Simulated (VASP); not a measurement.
# ScGa (Cmcm) in VASP: further runs

ScGa is run at these levels: PBEsol; tasks: single point.

Everything below comes from runs of VASP 6.6.1. Logs are shortened: lines on timing, memory, paths and dates and some standing lists are left out, and cuts for length are marked.

## (1) The cell of the first run

Symmetry: Cmcm, No. 63, orthorhombic system. The conventional cell has a = 4.022 Å, b = 10.205 Å, c = 3.895 Å, α = 90.00°, β = 90.00°, γ = 90.00°. Within 4.1 Å of Sc (site symmetry m2m) lie 7 Ga at 2.85 to 3.02 Å and 10 Sc at 3.42 to 4.02 Å. Within 3.4 Å of Ga (site symmetry m2m) lie 2 Ga at 2.58 Å and 7 Sc at 2.85 to 3.02 Å.

## (2) Single point, PBEsol

Input file INCAR:

```
PREC = Accurate ; ENCUT = 520
EDIFF = 1E-7 ; ISMEAR = -1
SIGMA = 0.1 ; LREAL = F
LASPH = T ; NELM = 100
ALGO = Normal ; ISIF = 2
LWAVE = F ; LCHARG = F
GGA = PS ; NBANDS = 32
```

Input file KPOINTS:

```
Automatic mesh
0
Gamma
  6 6 6
```

Input file POSCAR:

```
ScGa
1.0
    5.4844900000      0.0000000000      0.0000000000
   -4.0097413099      3.7418718829      0.0000000000
    0.0000000000      0.0000000000      3.8950000000
Sc Ga
2 2
Direct
    0.8620000000      0.1380000000      0.2500000000
    0.1380000000      0.8620000000      0.7500000000
    0.5830000000      0.4170000000      0.2500000000
    0.4170000000      0.5830000000      0.7500000000
```

Potentials or basis: VASP PAW PBE potentials, release 64 (Sc_sv, Ga_d).

The run is started by

```
$ cat potpaw_PBE.64/Sc_sv/POTCAR potpaw_PBE.64/Ga_d/POTCAR > POTCAR
$ mpirun -np 1 vasp_std > vasp.out
```

OUTCAR:

```text
PREC = Accurate
   ENCUT = 520
   EDIFF = 1E-7
   ISMEAR = -1
   LREAL = F
   LASPH = T
   NELM = 100
   ISIF = 2
   GGA = PS

 ion  position               nearest neighbor table
   1  0.862  0.138  0.250-   3 2.85   4 2.86   4 2.86   4 2.86   4 2.86   3 3.02   3 3.02   2 3.42
                             2 3.42
   2  0.138  0.862  0.750-   4 2.85   3 2.86   3 2.86   3 2.86   3 2.86   4 3.02   4 3.02   1 3.42
                             1 3.42
   3  0.583  0.417  0.250-   4 2.58   4 2.58   1 2.85   2 2.86   2 2.86   2 2.86   2 2.86   1 3.02
                             1 3.02
   4  0.417  0.583  0.750-   3 2.58   3 2.58   2 2.85   1 2.86   1 2.86   1 2.86   1 2.86   2 3.02
                             2 3.02

  LATTYP: Found a base centered orthorhombic cell.
 ALAT       =     4.0220006075
 B/A-ratio  =     2.5372945967
 C/A-ratio  =     0.9684235235

  Lattice vectors:

 A1 = (   5.4844900000,   0.0000000000,   0.0000000000)
 A2 = (  -4.0097413099,   3.7418718829,   0.0000000000)
 A3 = (   0.0000000000,   0.0000000000,   3.8950000000)

Analysis of symmetry for initial positions (statically):
=====================================================================
 Subroutine PRICEL returns:
 Original cell was already a primitive cell.

 Routine SETGRP: Setting up the symmetry group for a
 base centered orthorhombic supercell.

 Subroutine GETGRP returns: Found  8 space group operations
 (whereof  4 operations were pure point group operations)
 out of a pool of  8 trial point group operations.

The static configuration has the point symmetry C_2h.
 The point group associated with its full space group is D_2h.

Analysis of symmetry for dynamics (positions and initial velocities):
=====================================================================
 Subroutine PRICEL returns:
 Original cell was already a primitive cell.

 Routine SETGRP: Setting up the symmetry group for a
 base centered orthorhombic supercell.

 Subroutine GETGRP returns: Found  8 space group operations
 (whereof  4 operations were pure point group operations)
 out of a pool of  8 trial point group operations.

The dynamic configuration has the point symmetry C_2h.
 The point group associated with its full space group is D_2h.

 Subroutine INISYM returns: Found  8 space group operations
 (whereof  4 operations are pure point group operations),
 and found     1 'primitive' translations

----------------------------------------------------------------------------------------

                                     Primitive cell

  volume of cell :      79.9342

  direct lattice vectors                    reciprocal lattice vectors
     5.484490000  0.000000000  0.000000000     0.182332359  0.195384988  0.000000000
    -4.009741310  3.741871883  0.000000000     0.000000000  0.267245922  0.000000000
     0.000000000  0.000000000  3.895000000     0.000000000  0.000000000  0.256739409

  length of vectors
     5.484490000  5.484490000  3.895000000     0.267245922  0.267245922  0.256739409

  position of ions in fractional coordinates (direct lattice)
     0.862000000  0.138000000  0.250000000
     0.138000000  0.862000000  0.750000000
     0.583000000  0.417000000  0.250000000
     0.417000000  0.583000000  0.750000000

  ion indices of the primitive-cell ions
   primitive index   ion index
                 1           1
                 2           2
                 3           3
                 4           4

----------------------------------------------------------------------------------------

 KPOINTS: Automatic mesh

Automatic generation of k-mesh.
 Grid dimensions read from file:
 generate k-points for:    6    6    6

 Generating k-lattice:

  Cartesian coordinates                     Fractional coordinates (reciprocal lattice)
     0.030388727  0.032564165  0.000000000     0.166666667  0.000000000  0.000000000
     0.000000000  0.044540987  0.000000000     0.000000000  0.166666667  0.000000000
     0.000000000  0.000000000  0.042789902     0.000000000  0.000000000  0.166666667

  Length of vectors
     0.044540987  0.044540987  0.042789902

  Shift w.r.t. Gamma in fractional coordinates (k-lattice)
     0.000000000  0.000000000  0.000000000

 Subroutine IBZKPT returns following result:
 ===========================================

 Found     52 irreducible k-points:

 Following reciprocal coordinates:
            Coordinates               Weight
  0.000000  0.000000  0.000000      1.000000
  0.166667  0.000000  0.000000      4.000000
  0.333333  0.000000  0.000000      4.000000
  0.500000  0.000000  0.000000      2.000000
  0.166667  0.166667  0.000000      2.000000
  0.333333  0.166667  0.000000      4.000000
[... 16 lines left out ...]
  0.333333  0.333333  0.166667      4.000000
  0.500000  0.333333  0.166667      8.000000
 [... further k-points ...]
   k-points           NKPTS =     52   k-points in BZ     NKDIM =     52   number of bands    NBANDS=     32
   number of dos      NEDOS =    301   number of ions     NIONS =      4
   total plane-waves  NPLWV =  52920
   dimension x,y,z NGX =    42 NGY =   42 NGZ =   30
   dimension x,y,z NGXF=    84 NGYF=   84 NGZF=   60
   ions per type =               2   2
   NGX,Y,Z   is equivalent  to a cutoff of  12.73, 12.73, 12.80 a.u.
   NGXF,Y,Z  is equivalent  to a cutoff of  25.46, 25.46, 25.61 a.u.
 SYSTEM =  unknown system
   PREC   = accura    normal or accurate (medium, high low for compatibility)
   ISTART =      0    job   : 0-new  1-cont  2-samecut
   ICHARG =      2    charge: 1-file 2-atom 10-const
   ISPIN  =      1    spin polarized calculation?
   LNONCOLLINEAR =      F non collinear calculations
   LSORBIT =      F    spin-orbit coupling
   LASPH  =      T    aspherical Exc in radial PAW
   ENCUT  =  520.0 eV  38.22 Ry    6.18 a.u.  10.20 10.20  7.24*2*pi/ulx,y,z
   NELM   =    100;   NELMIN=  2; NELMDL= -5     # of ELM steps
   EDIFF  = 0.1E-06   stopping-criterion for ELM
   LREAL  =      F    real-space projection
   EDIFFG = 0.1E-05   stopping-criterion for IOM
   NSW    =      0    number of steps for IOM
   IBRION =     -1    ionic relax: 0-MD 1-quasi-New 2-CG
   NFREE  =      0    steps in history (QN), initial steepest desc. (CG)
   ISIF   =      2    stress and relaxation
   ISYM   =      2    0-nonsym 1-usesym 2-fastsym
   POTIM  = 0.5000    time-step for ionic-motion
   TEBEG  =    0.0;   TEEND  =   0.0 temperature during run
   PSTRESS=    0.0 pullay stress
   NELECT =      48.0000    total number of electrons
   NUPDOWN=      -1.0000    fix difference up-down
   EMIN   =  10.00;   EMAX   =-10.00  energy-range for DOS
   EFERMI =   0.00;   METHOD = LEGACY
   ISMEAR =    -1;   SIGMA  =   0.10  broadening in eV -4-tet -1-fermi 0-gaus
   EFERMI_NEDOS =   21; number of points for ismear=-14 and -15
   IALGO  =     38    algorithm
   IMIX   =      4    mixing-type and parameters
     AMIX     =   0.40;   BMIX     =  1.00
     AMIX_MAG =   1.60;   BMIX_MAG =  1.00
  volume/ion in A,a.u.               =      19.98       134.86
  Fermi-wavevector in a.u.,A,eV,Ry     =   1.381161  2.610016 25.954559  1.907606
  Thomas-Fermi vector in A             =   2.505971
   LORBIT       =      0    0 simple, 1 ext, 2 COOP (PROOUT), +10 PAW based schemes
   GGA     = PS    functional components
   LHFCALC =     F    Hartree Fock is set to
   AEXX    =    0.0000 exact exchange contribution
   IVDW    =     0    specifies the selected vdW correction
   LEPSILON=     F    determine dielectric tensor
   LRPA    =     F    only Hartree local field effects (RPA)
 non-spin polarized calculation
  energy-cutoff  :      520.00
  volume of cell :       79.93
 maximum number of plane-waves:      2191
 NGX is ok and might be reduce to    42
   NGX = 21   NGY = 21   NGZ = 15

 number of electron      47.9999996 magnetization

 Free energy of the ion-electron system (eV)
  ---------------------------------------------------
  ext. energy  EPLUGINS =         0.00000000
  ---------------------------------------------------
  free energy    TOTEN  =       -22.49615043 eV

  energy without entropy =      -22.37398204  energy(sigma->0) =      -22.43506623

 E-fermi :   4.5836     XC(G=0): -10.8203

 val. band max:        4.5779623520   @ k =   0.3333   0.0000   0.5000
 cond. band min:       4.5843741497   @ k =  -0.3333   0.1667   0.3333
 fundamental gap:      0.0064117977
 Fermi energy:         4.5836148287

 k-point     1 :       0.0000    0.0000    0.0000
  band No.  band energies     occupation
      1     -44.6458      2.00000
      2     -44.6232      2.00000
      3     -23.4402      2.00000
      4     -23.3677      2.00000
      5     -23.3549      2.00000
      6     -23.3451      2.00000
[... 24 lines left out ...]
     31       7.7261      0.00000
     32       9.2682      0.00000

 k-point     2 :       0.1667    0.0000    0.0000
  band No.  band energies     occupation
      1     -44.6443      2.00000
      2     -44.6240      2.00000
      3     -23.4365      2.00000
      4     -23.3778      2.00000
      5     -23.3514      2.00000
      6     -23.3511      2.00000
[... 24 lines left out ...]
     31       8.0940      0.00000
     32       8.1011      0.00000

 k-point     3 :       0.3333    0.0000    0.0000
  band No.  band energies     occupation
      1     -44.6409      2.00000
      2     -44.6260      2.00000
      3     -23.4311      2.00000
      4     -23.3985      2.00000
      5     -23.3588      2.00000
      6     -23.3420      2.00000
[... 24 lines left out ...]
     31       7.7585      0.00000
     32       8.5931      0.00000

 k-point     4 :       0.5000    0.0000    0.0000
  band No.  band energies     occupation
      1     -44.6387      2.00000
      2     -44.6274      2.00000
      3     -23.4297      2.00000
      4     -23.4095      2.00000
      5     -23.3587      2.00000
      6     -23.3360      2.00000
[... 654 lines left out ...]
     31       7.8261      0.00000
     32       8.9257      0.00000

 k-point    23 :       0.3333    0.3333    0.1667
  band No.  band energies     occupation
      1     -44.6354      2.00000
      2     -44.6304      2.00000
      3     -23.4215      2.00000
      4     -23.3881      2.00000
      5     -23.3798      2.00000
      6     -23.3385      2.00000
[... 24 lines left out ...]
     31       7.7466      0.00000
     32       7.9953      0.00000

 k-point    24 :       0.5000    0.3333    0.1667
  band No.  band energies     occupation
      1     -44.6361      2.00000
      2     -44.6311      2.00000
      3     -23.4107      2.00000
      4     -23.3858      2.00000
      5     -23.3695      2.00000
      6     -23.3367      2.00000
[... 24 lines left out ...]
     31       7.7638      0.00000
     32       8.2492      0.00000

 [... further k-points ...]

------------------------ aborting loop because EDIFF is reached ----------------------------------------

  FORCE on cell =-STRESS in cart. coord.  units (eV):
  Direction    XX          YY          ZZ          XY          YZ          ZX
  --------------------------------------------------------------------------------------
  -------------------------------------------------------------------------------------
  Total       -0.9511431     -0.9944934     -1.4129673     -0.0202272      0.0000000     -0.0000000
  in kB      -19.0644298    -19.9333307    -28.3210973     -0.4054271      0.0000000     -0.0000000
  external PRESSURE =     -22.4396192 kB  Pullay stress =       0.0000000 kB

 VOLUME and BASIS-vectors are now :
 -----------------------------------------------------------------------------
  energy-cutoff  :      520.00
  volume of cell :       79.93
      direct lattice vectors                 reciprocal lattice vectors
     5.484490000  0.000000000  0.000000000     0.182332359  0.195384988  0.000000000
    -4.009741310  3.741871883  0.000000000     0.000000000  0.267245922  0.000000000
     0.000000000  0.000000000  3.895000000     0.000000000  0.000000000  0.256739409

 POSITION                                       TOTAL-FORCE (eV/Angst)
 -----------------------------------------------------------------------------------
      4.17429      0.51638      0.97375        -0.028328      0.011165      0.000000
     -2.69954      3.22549      2.92125         0.028328     -0.011165      0.000000
      1.52540      1.56036      0.97375        -0.146562      0.057763     -0.000000
     -0.05065      2.18151      2.92125         0.146562     -0.057763     -0.000000
 -----------------------------------------------------------------------------------
    total drift:                                0.000000     -0.000000     -0.000000

  FREE ENERGIE OF THE ION-ELECTRON SYSTEM (eV)
  ---------------------------------------------------
  free  energy   TOTEN  =       -22.4961504281 eV

  energy  without entropy=      -22.3739820412  energy(sigma->0) =      -22.43506623
```

It took 1.7 min on 1 thread of Intel Xeon Platinum 8488C (Sapphire Rapids), shared host; peak memory 0.28 GiB.

What came out:

```
Free energy            : -22.4962 eV
Pressure               : -2.2 GPa
Largest force          : 0.158 eV/Å
Band gap on the k mesh : zero (bands 24 and 25 overlap by 0.94 eV)
```

Forces in eV/Å, atoms in the order of the input:
```
Sc  -0.028  0.011  0.000
Sc   0.028 -0.011  0.000
Ga  -0.147  0.058  0.000
Ga   0.147 -0.058  0.000
```

Levels at points of the mesh, in eV from the Fermi level:
| k point | band 21 | band 22 | band 23 | band 24 | band 25 | band 26 | band 27 | band 28 |
| --- | --- | --- | --- | --- | --- | --- | --- | --- |
| (0.00, 0.00, 0.00) | -1.81 | -0.34 | -0.18 | 0.29 | 0.75 | 1.33 | 1.54 | 2.07 |
| (0.50, 0.00, 0.00) | -2.91 | -2.08 | -0.66 | -0.47 | 0.77 | 1.34 | 1.93 | 2.22 |
| (0.50, 0.50, 0.00) | -0.54 | -0.08 | -0.05 | -0.02 | 0.41 | 1.78 | 1.81 | 1.96 |
| (0.00, 0.00, 0.50) | -1.43 | -1.43 | -0.43 | -0.43 | -0.35 | -0.35 | 2.81 | 2.81 |
| (0.50, 0.00, 0.50) | -1.92 | -1.92 | -1.14 | -1.14 | -0.04 | -0.04 | 2.68 | 2.68 |
| (0.50, 0.50, 0.50) | -3.14 | -3.14 | 0.05 | 0.05 | 0.64 | 0.64 | 1.88 | 1.88 |

Caveat: the PAW data sets were made with another functional, which shifts forces and pressure a little.

## (3) Single point, PBEsol

Input file INCAR:

```
SYSTEM = ScGa
PREC     = Accurate       ! precision mode
ENCUT    = 520            ! plane-wave cutoff, eV
EDIFF    = 1E-6           ! SCF threshold, eV
ISMEAR   = -1             ! smearing method
SIGMA    = 0.1            ! smearing width, eV
LREAL    = .FALSE.        ! projectors in reciprocal space
LASPH    = .TRUE.         ! aspherical terms in the spheres
NELM     = 60             ! most SCF steps
ALGO     = Normal         ! electronic algorithm
ISIF     = 2              ! what is computed and relaxed
LWAVE    = .FALSE.        ! write WAVECAR
LCHARG   = .FALSE.        ! write CHGCAR
GGA      = PS             ! functional
NBANDS   = 32             ! bands
```

Input file KPOINTS:

```
Automatic mesh
0
G
  6 6 6
  0 0 0
```

POSCAR is that of step 2.

Potentials or basis: VASP PAW PBE potentials, release 64 (Sc_sv, Ga_d).

The run is started by

```
$ cat potpaw_PBE.64/Sc_sv/POTCAR potpaw_PBE.64/Ga_d/POTCAR > POTCAR
$ mpirun -np 1 vasp_std > vasp.out
```

Run time: 76 s. Hardware: 1 thread of Intel Xeon Platinum 8488C (Sapphire Rapids), shared host; peak memory 0.28 GiB.

The run converged. Its results:

```yaml
Free_energy: -22.4962 eV
Pressure: -2.2 GPa
Largest_force: 0.157 eV/Å
Band_gap_on_the_k_mesh: zero (bands 24 and 25 overlap by 0.94 eV)
```

Forces on the atoms (eV/Å):
```
Sc  -0.029  0.011  0.000
Sc   0.029 -0.011  0.000
Ga  -0.146  0.058  0.000
Ga   0.146 -0.058  0.000
```

Stress tensor (GPa, compression positive):
```
-1.89 -0.04  0.00
-0.04 -1.98  0.00
 0.00  0.00 -2.81
```

Levels at points of the mesh, in eV from the Fermi level:
```tsv
k point	band 21	band 22	band 23	band 24	band 25	band 26	band 27	band 28
(0.00, 0.00, 0.00)	-1.81	-0.34	-0.18	0.29	0.75	1.33	1.54	2.07
(0.50, 0.00, 0.00)	-2.91	-2.08	-0.66	-0.47	0.77	1.34	1.93	2.22
(0.50, 0.50, 0.00)	-0.54	-0.08	-0.05	-0.02	0.41	1.78	1.81	1.96
(0.00, 0.00, 0.50)	-1.43	-1.43	-0.43	-0.43	-0.35	-0.35	2.81	2.81
(0.50, 0.00, 0.50)	-1.92	-1.92	-1.14	-1.14	-0.04	-0.04	2.68	2.68
(0.50, 0.50, 0.50)	-3.14	-3.14	0.05	0.05	0.64	0.64	1.88	1.88
```

Caveat: the PAW data sets were made with another functional, which shifts forces and pressure a little.
